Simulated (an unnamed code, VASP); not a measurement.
# Cross-check of Al36Ga13N48 (start site: Ga_i (6-fold void)) between VASP and the unnamed code

Wanted: the spread between two codes on one cell, functional and k mesh. Of the first pair: The cell is taken from a series of runs on this material, whose earlier steps may have relaxed, scaled, displaced or heated it; both programs get it as it stands.

Calculated with the unnamed code; plane waves, with VASP 6.6.1 beside it; PBEsol.

## (1) Starting point

The cell holds 97 atoms: 36 Al, 13 Ga and 48 N. Its edges and angles: a = 10.087 Å, b = 9.390 Å, c = 10.836 Å, α = 90.0°, β = 90.0°, γ = 90.0°. It derives from Al3GaN4 (Al3GaN4 (Pm)). Nearest the centre at fractional (0.404, 0.167, 0.250): Ga49 at 0.75 Å, N52 at 2.02 Å, N61 at 2.03 Å, Al27 at 2.11 Å, Al20 at 2.12 Å, N82 at 2.37 Å, Ga39 at 2.41 Å, N53 at 2.50 Å. The cell carries charge +1.

## (2) the unnamed code: single point, PBEsol, pair 1

The unnamed code runs on its default PAW (the set named soft_2) files.

A single point takes one fixed geometry, so differences don't come from the geometry; what else differs is listed under the comparison.

The input, input.yaml:

```yaml
crystal:
  checkpoint: "../qp1.relax.run"
  host: checkpoint
total_charge: 1
basis:
  ecutwfc: 420
  xc_grid: 2
hamiltonian:
  xc: pbesol
kpoints:
  mp_grid: { grid: [2, 2, 2], shift: [0.5, 0.5, 0.5] }
scf:
  occupations: { method: fermi_dirac, width: 0.01 }
  max_iter: 80
output:
  forces: true
  eigenvalues: true
  charged_corrections:
    epsilon: [4.99, 4.79, 4.8]
    static_epsilon: [9.98, 8.63, 8.67]
    defect_position: [0.404496, 0.166667, 0.25014]
  eigenstates: { localisation: true }
  populations: true
  band_densities: [{ bands: [v1, v1] }, { bands: [c1, c1] }]
  write_density: true
  write_potential: true
  volumetric_format: npy
  elf: true
checkpoint:
  read: "../qp1.relax.run"
  write: "../qp1.point.run"
  compress: false
  write_wavefunctions: false
  write_every: 100000
```

Launch:

```
$ dft run input.yaml --threads 4 --pin off --max-ram 14131MiB --backend cpu --events-out ev --progress --plain --runs-dir out
```

Numbers of over 12 decimals in the logs are rounded to 6 here.

What it wrote:

```text
crystal.checkpoint: the structure is that of <dir>, a `relax` run, at its step 18: its result, under pbesol at a charge of 1 e; 97 atoms read, 0 with a starting moment; crystal.structure_sha256 for this input is
Engine: dft, aarch64-unknown-linux-gnu
Pseudopotentials: kind: paw
Pseudopotential: Al, paw, valence charge 3, recommended cutoff 420 eV (normal), Al.paw
Pseudopotential: Ga, paw, valence charge 13, recommended cutoff 420 eV (normal), Ga.paw
Pseudopotential: N, paw, valence charge 5, recommended cutoff 420 eV (normal), N.paw
Functional definition: PBEsol
  exchange = pbesol_x
  correlation = pbesol_c
Crystal: 97 atoms, lattice volume = 1026.364 Å³
Basis set: ecut = 420 eV, 20007 PW (Γ), exchange–correlation on 144×128×150 points (8 copies of the dense FFT grid, shifted against one another)
Bands: 355, of which v1, the nominal top of the filled ones, is band 258 counted from 1 (257 counted from 0)
Symmetry: 1 space group operations
Space group: P1 (ITA 1), of the structure as read, at distance tolerance 1.0e-4 Å
k-points: 4 of 8 (time reversal used)
Non-local potential: Al, projectors of the file, l = 0: 2, l = 1: 2, l = 2: 1
Non-local potential: Ga, projectors of the file, l = 0: 2, l = 1: 2, l = 2: 3, l = 3: 1
Non-local potential: N, projectors of the file, l = 0: 2, l = 1: 2, l = 2: 1
PAW form: soft (Blöchl's): semilocal exchange-correlation on the pseudo side does not see the compensation charge
PAW frozen core: Al, regenerated for the run's functional, and the local potential with it (the file was generated under x = pbe(κ = 0.804, μ = 0.219515), c = pbe(β = 0.066725))
PAW frozen core: Ga, regenerated for the run's functional, and the local potential with it (the file was generated under x = pbe(κ = 0.804, μ = 0.219515), c = pbe(β = 0.066725))
PAW frozen core: N, regenerated for the run's functional, and the local potential with it (the file was generated under x = pbe(κ = 0.804, μ = 0.219515), c = pbe(β = 0.066725))
PAW one-centre angular grid: Al, 110 points (default); XC on 64 Gauss nodes
PAW one-centre angular grid: Ga, 590 points (default); XC on 64 Gauss nodes
PAW one-centre angular grid: N, 110 points (default); XC on 64 Gauss nodes
Initial density: read from a saved state, or passed on in memory by an earlier SCF of this step, an earlier step, the calling program or the single point that the run made first
Initial wavefunctions: pseudopotential atomic-orbital guess — the wavefunctions supplied were not used: k-point sampling differs
Functional: x = pbesol(κ = 0.804, μ = 0.123457), c = pbesol(β = 0.046)
iter 1 solved again at ethr=6.55e-8 eV; its pass at ethr=3.10e-3 eV (dr2=3.38e-4 eV) is discarded
SCF iter   1: F=—  HF=-85834.226419 eV  |F-HF|=—  |Δ(HF+E_count)|=         —  Δρ=1.30e-4  dr2=1.33e-4  ethr=6.55e-8  ⟨swp⟩=8.8  Hψ=10556  notcnv=0
preconditioner: auto → Resta (q_TF=auto, 2.433 Å⁻¹)  ε∞=4.2  [insulator: Δε(μ)=2.259 eV  Ē_g=14.705 eV  σ=0.010 eV  W_gap=1.00  n_scr=260 (ndim 8)  ℏωp=26.3 eV  f_vac=0.000  D(μ)=0.00/eV (n_scr^D=0)  ε∞_Penn≈4.2]
SCF iter   2: F=—  HF=-85834.226381 eV  |F-HF|=—  |Δ(HF+E_count)|=   3.77e-5  Δρ=6.37e-5  dr2=3.62e-5  ethr=2.58e-8  ⟨swp⟩=2.0  Hψ=1424  notcnv=0
SCF iter   3: F=—  HF=-85834.224524 eV  |F-HF|=—  |Δ(HF+E_count)|=   1.86e-3  Δρ=9.47e-6  dr2=1.41e-6  ethr=7.01e-9  ⟨swp⟩=2.8  Hψ=2233  notcnv=0
SCF iter   4: F=—  HF=-85834.224523 eV  |F-HF|=—  |Δ(HF+E_count)|=   2.10e-7  Δρ=3.76e-6  dr2=1.47e-7  ethr=2.74e-10  ⟨swp⟩=2.0  Hψ=2439  notcnv=0
iter 5 did not close the SCF: its close was put off for the readings that it lacked (scf_convergence_deferred on its scf_iter line)
SCF iter   5: F=-85834.224523 eV  HF=-85834.224523 eV  |F-HF|=8.66e-8  |Δ(HF+E_count)|=   5.91e-8  Δρ=2.12e-6  dr2=3.46e-8  ethr=2.85e-11  ⟨swp⟩=2.0  Hψ=2452  notcnv=0
SCF iter   6: F=-85834.224523 eV  HF=-85834.224523 eV  |F-HF|=3.03e-9  |Δ(HF+E_count)|=   3.11e-8  Δρ=5.44e-7  dr2=4.10e-9  ethr=6.70e-12  ⟨swp⟩=9.0  Hψ=7848  notcnv=0
SCF 1 converged in 6 iterations: F = -85834.224523 eV  dr2 = 4.10e-9
  greatest PAW one-centre occupation: 0.996 electrons in one spin orbital (limit 2), on the Ga atom at site 96 (counted from 0), in its partial waves of l = 2
SCF converged after 6 iterations
Free energy (F): -85834.224523 eV
Harris-Foulkes:  -85834.224523 eV  (|F-HF|=3.03e-9)
Internal energy: -85834.224523 eV  (E = F + TS)
E sigma→0 (E₀):  -85834.224523 eV
Fermi energy:    10.802257 eV
--- Per-component energies (eV) ---
  E_band       = 322.600778
  E_kinetic    = 8802.983183
  E_local      = -40195.106206  (includes V_loc(G=0)·N_el)
  E_nonlocal   = 8133.722503
  E_hartree    = 17800.070315
  E_xc         = -5227.509085
  E_vxc        = -5535.360196  (∫ρ·V_xc dr)
  E_paw        = -47653.474921  (= ΣΔE_a)
  E_vpaw       = -6483.782592  (= ΣTr[D̂ρ^β])
[...]
k-point 3: bands = [... 254 lower, 7.6062, 7.7195, 7.7600, 9.6682, 11.9253, 12.2013, 12.2983, 12.7659, ... 93 higher]
--- Löwdin populations: 97 sites ---
  site symbol       q [e]
     0     Al      1.9023
     1     Al      1.8961
     2     Al      1.9019
     3     Ga     12.2733
     4      N      5.9228
     5      N      6.0096
     6      N      5.8031
     7      N      5.8664
     8     Al      1.9152
     9     Al      1.9008
    10     Al      1.9116
    11     Ga     12.2727
    12      N      5.9312
    13      N      5.9987
    14      N      5.8514
    15      N      5.9326
    16     Al      1.9179
    17     Al      1.9049
    18     Al      1.9072
    19     Ga     12.2679
    20      N      5.9266
    21      N      6.0044
    22      N      5.8586
    23      N      5.8628
[...]
89     Al      1.8966
    90     Al      1.9131
    91     Ga     12.2735
    92      N      5.9319
    93      N      6.0030
    94      N      5.8740
    95      N      5.9316
    96     Ga     12.7193
  spilling = 0.005523 (of n_electrons = 516.000000)
--- Band densities, each state counted as filled ---
  window                                       electrons  max residual (eV)  cut levels
  bands: [v1, v1]                               2.000000             1.3e-9           0
  bands: [c1, c1]                               2.000000             1.6e-5           0
```

Run time: 2.8 min. Hardware: 4 threads of Arm Neoverse V1, shared host; peak memory 6.1 GiB.

## (3) VASP: single point, PBEsol, pair 1

The same cell, functional, mesh and smearing now go to VASP, with its own data sets.

Lines of VASP's logs that name or quote its potential files are left out.

The input, INCAR:

```
SYSTEM = Al36Ga13N48
PREC = Accurate
ENCUT = 520
EDIFF = 1E-06
NELM = 120
ISMEAR = -1
SIGMA = 0.01
LREAL = Auto
ALGO = Normal
GGA = PS
NELECT = 516
NBANDS = 328
LORBIT = 11
LWAVE = .FALSE.
LCHARG = .FALSE.
ISIF = 2
ISYM = 0
LASPH = .TRUE.
GGA_COMPAT = .FALSE.
EFERMI = MIDGAP
KPAR = 4
```

The input, POSCAR:

```
Al36Ga13N48
1.0
   10.0869203595      0.0000000000      0.0002527838
    0.0000000000      9.3901567821      0.0000000000
   -0.0064481587      0.0000000000     10.8360190400
Al Ga N
36 13 48
Direct
    0.2196950850      0.1784031664      0.0682845795
    0.9974196052      0.1719259650      0.4224047170
    0.0144132758      0.0000423154      0.1653625711
    0.2516862639      0.1660708327      0.5849381918
[... 2 atom lines left out ...]
    0.2521020551      0.5022349396      0.0834376831
[... 1 atom line left out ...]
    0.9971740737      0.3412211410      0.1677760229
[... 3 atom lines left out ...]
    0.2378324624      0.8305753263      0.0822124506
[... 5 atom lines left out ...]
    0.7722235824      0.1779172532      0.0757933129
    0.5097339032      0.1639596790      0.4195647825
    0.5907490296      0.0068017721      0.1685731102
[... 1 atom line left out ...]
    0.5034361871      0.1691306102      0.9180819956
[... 2 atom lines left out ...]
    0.5010820782      0.5001032273      0.4179230951
    0.5085774331      0.3338353488      0.1632953251
[... 2 atom lines left out ...]
    0.5009935961      0.3349077598      0.6656341351
[... 1 atom line left out ...]
    0.5049236249      0.8336143627      0.4193415760
    0.5013565315      0.6723043430      0.1663861287
[... 1 atom line left out ...]
    0.5013126706      0.8358851854      0.9208408153
[... 1 atom line left out ...]
    0.2211620723      0.9881001347      0.3527255370
[... 1 atom line left out ...]
    0.2481411382      0.3350505282      0.3347362709
[... 3 atom lines left out ...]
    0.7711859306      0.9973376543      0.3467836333
[... 1 atom line left out ...]
    0.7491218497      0.3350914219      0.3343534728
[... 3 atom lines left out ...]
    0.3850064135      0.0995016397      0.2174306806
    0.0340701984      0.9977732321      0.3427728078
    0.0364937251      0.1763553334      0.0761279303
    0.3129592488      0.1605679694      0.4162848903
    0.2284514886      0.0054264939      0.1660288910
[... 2 atom lines left out ...]
    0.3119917090      0.1678220488      0.9206912696
    0.3122515503      0.9994193679      0.6632010196
    0.0564448597      0.3329722908      0.3334125078
[... 1 atom line left out ...]
    0.3133337732      0.4990216397      0.4200028116
    0.3097000886      0.3267100339      0.1609701982
[... 2 atom lines left out ...]
    0.3129921575      0.5002850411      0.9205889553
    0.3126954318      0.3331953258      0.6611688722
[... 2 atom lines left out ...]
    0.3139249832      0.8320788495      0.4215450040
    0.3115422404      0.6704288736      0.1631026596
[... 2 atom lines left out ...]
    0.3123897050      0.8349789284      0.9237593194
[... 1 atom line left out ...]
    0.5796101131      0.9951643805      0.3457300680
    0.5860721228      0.1796483569      0.0731231031
    0.8131855881      0.1734019972      0.4246827687
    0.8012624834      0.0015054415      0.1642395769
[... 1 atom line left out ...]
    0.5613201155      0.1672303213      0.5863691450
[... 2 atom lines left out ...]
    0.5557690946      0.3336738629      0.3336671723
    0.5592381974      0.5042629266      0.0842833099
[... 1 atom line left out ...]
    0.8125096306      0.3411469812      0.1666738711
[... 5 atom lines left out ...]
    0.5710096081      0.8341141333      0.0838197382
[... 5 atom lines left out ...]
    0.8121835628      0.6651065199      0.6648775692
```

The input, KPOINTS:

```
Points of the shifted mesh
8
Reciprocal
 0.2500000000  0.2500000000  0.2500000000 1
 0.2500000000  0.2500000000  0.7500000000 1
 0.2500000000  0.7500000000  0.2500000000 1
 0.2500000000  0.7500000000  0.7500000000 1
 0.7500000000  0.2500000000  0.2500000000 1
 0.7500000000  0.2500000000  0.7500000000 1
 0.7500000000  0.7500000000  0.2500000000 1
 0.7500000000  0.7500000000  0.7500000000 1
```

Potentials, in the order of the species: Al, Ga_d and N (PBE family, release 64).

Launch:

```
$ mpirun -np 8 vasp_std
```

What it wrote:

```text
[banner, memory and clock lines left out]
running    8 mpi-ranks, on    1 nodes
[...]
|                                                                             |
|           W    W    AA    RRRRR   N    N  II  N    N   GGGG   !!!           |
|           W    W   A  A   R    R  NN   N  II  NN   N  G    G  !!!           |
|           W    W  A    A  R    R  N N  N  II  N N  N  G       !!!           |
|           W WW W  AAAAAA  RRRRR   N  N N  II  N  N N  G  GGG   !            |
|           WW  WW  A    A  R   R   N   NN  II  N   NN  G    G                |
|           W    W  A    A  R    R  N    N  II  N    N   GGGG   !!!           |
|                                                                             |
|     For optimal performance we recommend to set                             |
|       NCORE = 2 up to number-of-cores-per-socket                            |
|     NCORE specifies how many cores store one orbital (NPAR=cpu/NCORE).      |
|     This setting can greatly improve the performance of VASP for DFT.       |
[...]
DAV:   5    -0.828168997257E+03   -0.13151E+02   -0.13055E+02  7984   0.252E+01BRMIX: very serious problems
 the old and the new charge density differ
 old charge density:   517.00000 new  516.00000
BRMIX: very serious problems
 the old and the new charge density differ
 old charge density:   517.00000 new  516.00000
BRMIX: very serious problems
 the old and the new charge density differ
 old charge density:   517.00000 new  516.00000
BRMIX: very serious problems
 the old and the new charge density differ
 old charge density:   517.00000 new  516.00000
    0.554E+01
DAV:   6    -0.724289266459E+03    0.10388E+03   -0.36554E+02  9704   0.607E+01    0.189E+01
DAV:   7    -0.725720093846E+03   -0.14308E+01   -0.42505E+01  6336   0.134E+01    0.133E+01
DAV:   8    -0.725103978887E+03    0.61611E+00   -0.57957E+00  8472   0.115E+01    0.282E+00
DAV:   9    -0.724911676567E+03    0.19230E+00   -0.10724E+00  8944   0.804E+00    0.102E+00
[...]
DAV:  17    -0.724934617160E+03   -0.85916E-05   -0.94990E-05  7320   0.439E-02    0.792E-03
DAV:  18    -0.724934617335E+03   -0.17536E-06   -0.14857E-05  4728   0.246E-02    0.648E-03
DAV:  19    -0.724934617528E+03   -0.19315E-06   -0.77138E-06  4936   0.123E-02
   1 F= -.72493462E+03 E0= -.72493462E+03  d E =0.000000E+00
```

OUTCAR, selected parts (step 3):

```text
  FREE ENERGIE OF THE ION-ELECTRON SYSTEM (eV)
  ---------------------------------------------------
  free  energy   TOTEN  =      -724.9346175283 eV

  energy  without entropy=     -724.9346175283  energy(sigma->0) =     -724.93461753
```

The run ends at a pressure of 1.61 GPa, with forces up to 0.041 eV/Å.

## (4) Side by side

Known differences besides the potentials themselves: the cutoff is 420 eV in the unnamed code and 520 eV in VASP (PREC = Accurate, projectors in real space); the unnamed code makes its cores anew for this functional, VASP keeps those of its PBE data sets. Total energies have different zeros and are not compared.

Both answers:

```
              quantity  unnamed  VASP  difference
gap on the k mesh (eV)   2.257  2.256      +0.001
```

The largest component of a force difference here is 28 meV/Å. A gap on the mesh is an upper bound, since the band edges may lie between its points. The cell carries a charge of +1 e against a uniform background, so its pressure also hangs on how the neutralising background is counted, and in a defect's cell a gap may be the spacing between its levels.

(Continued in part 2 of 3.)

[Lines on the potential files, build, host, timing and source positions are cut from VASP's logs without a mark.]

[Logs are printed without paths, hosts, clocks, repeated set-up lines and the standing remarks that a program may print on its own settings, such as how far it seeks lower states.]

[Hosts, paths, dates, database ids (printed as entryN), source tags and the programs' standing remarks are cut or masked in the printed files.]

[VASP runs that did not converge can be left out without a line of their own.]
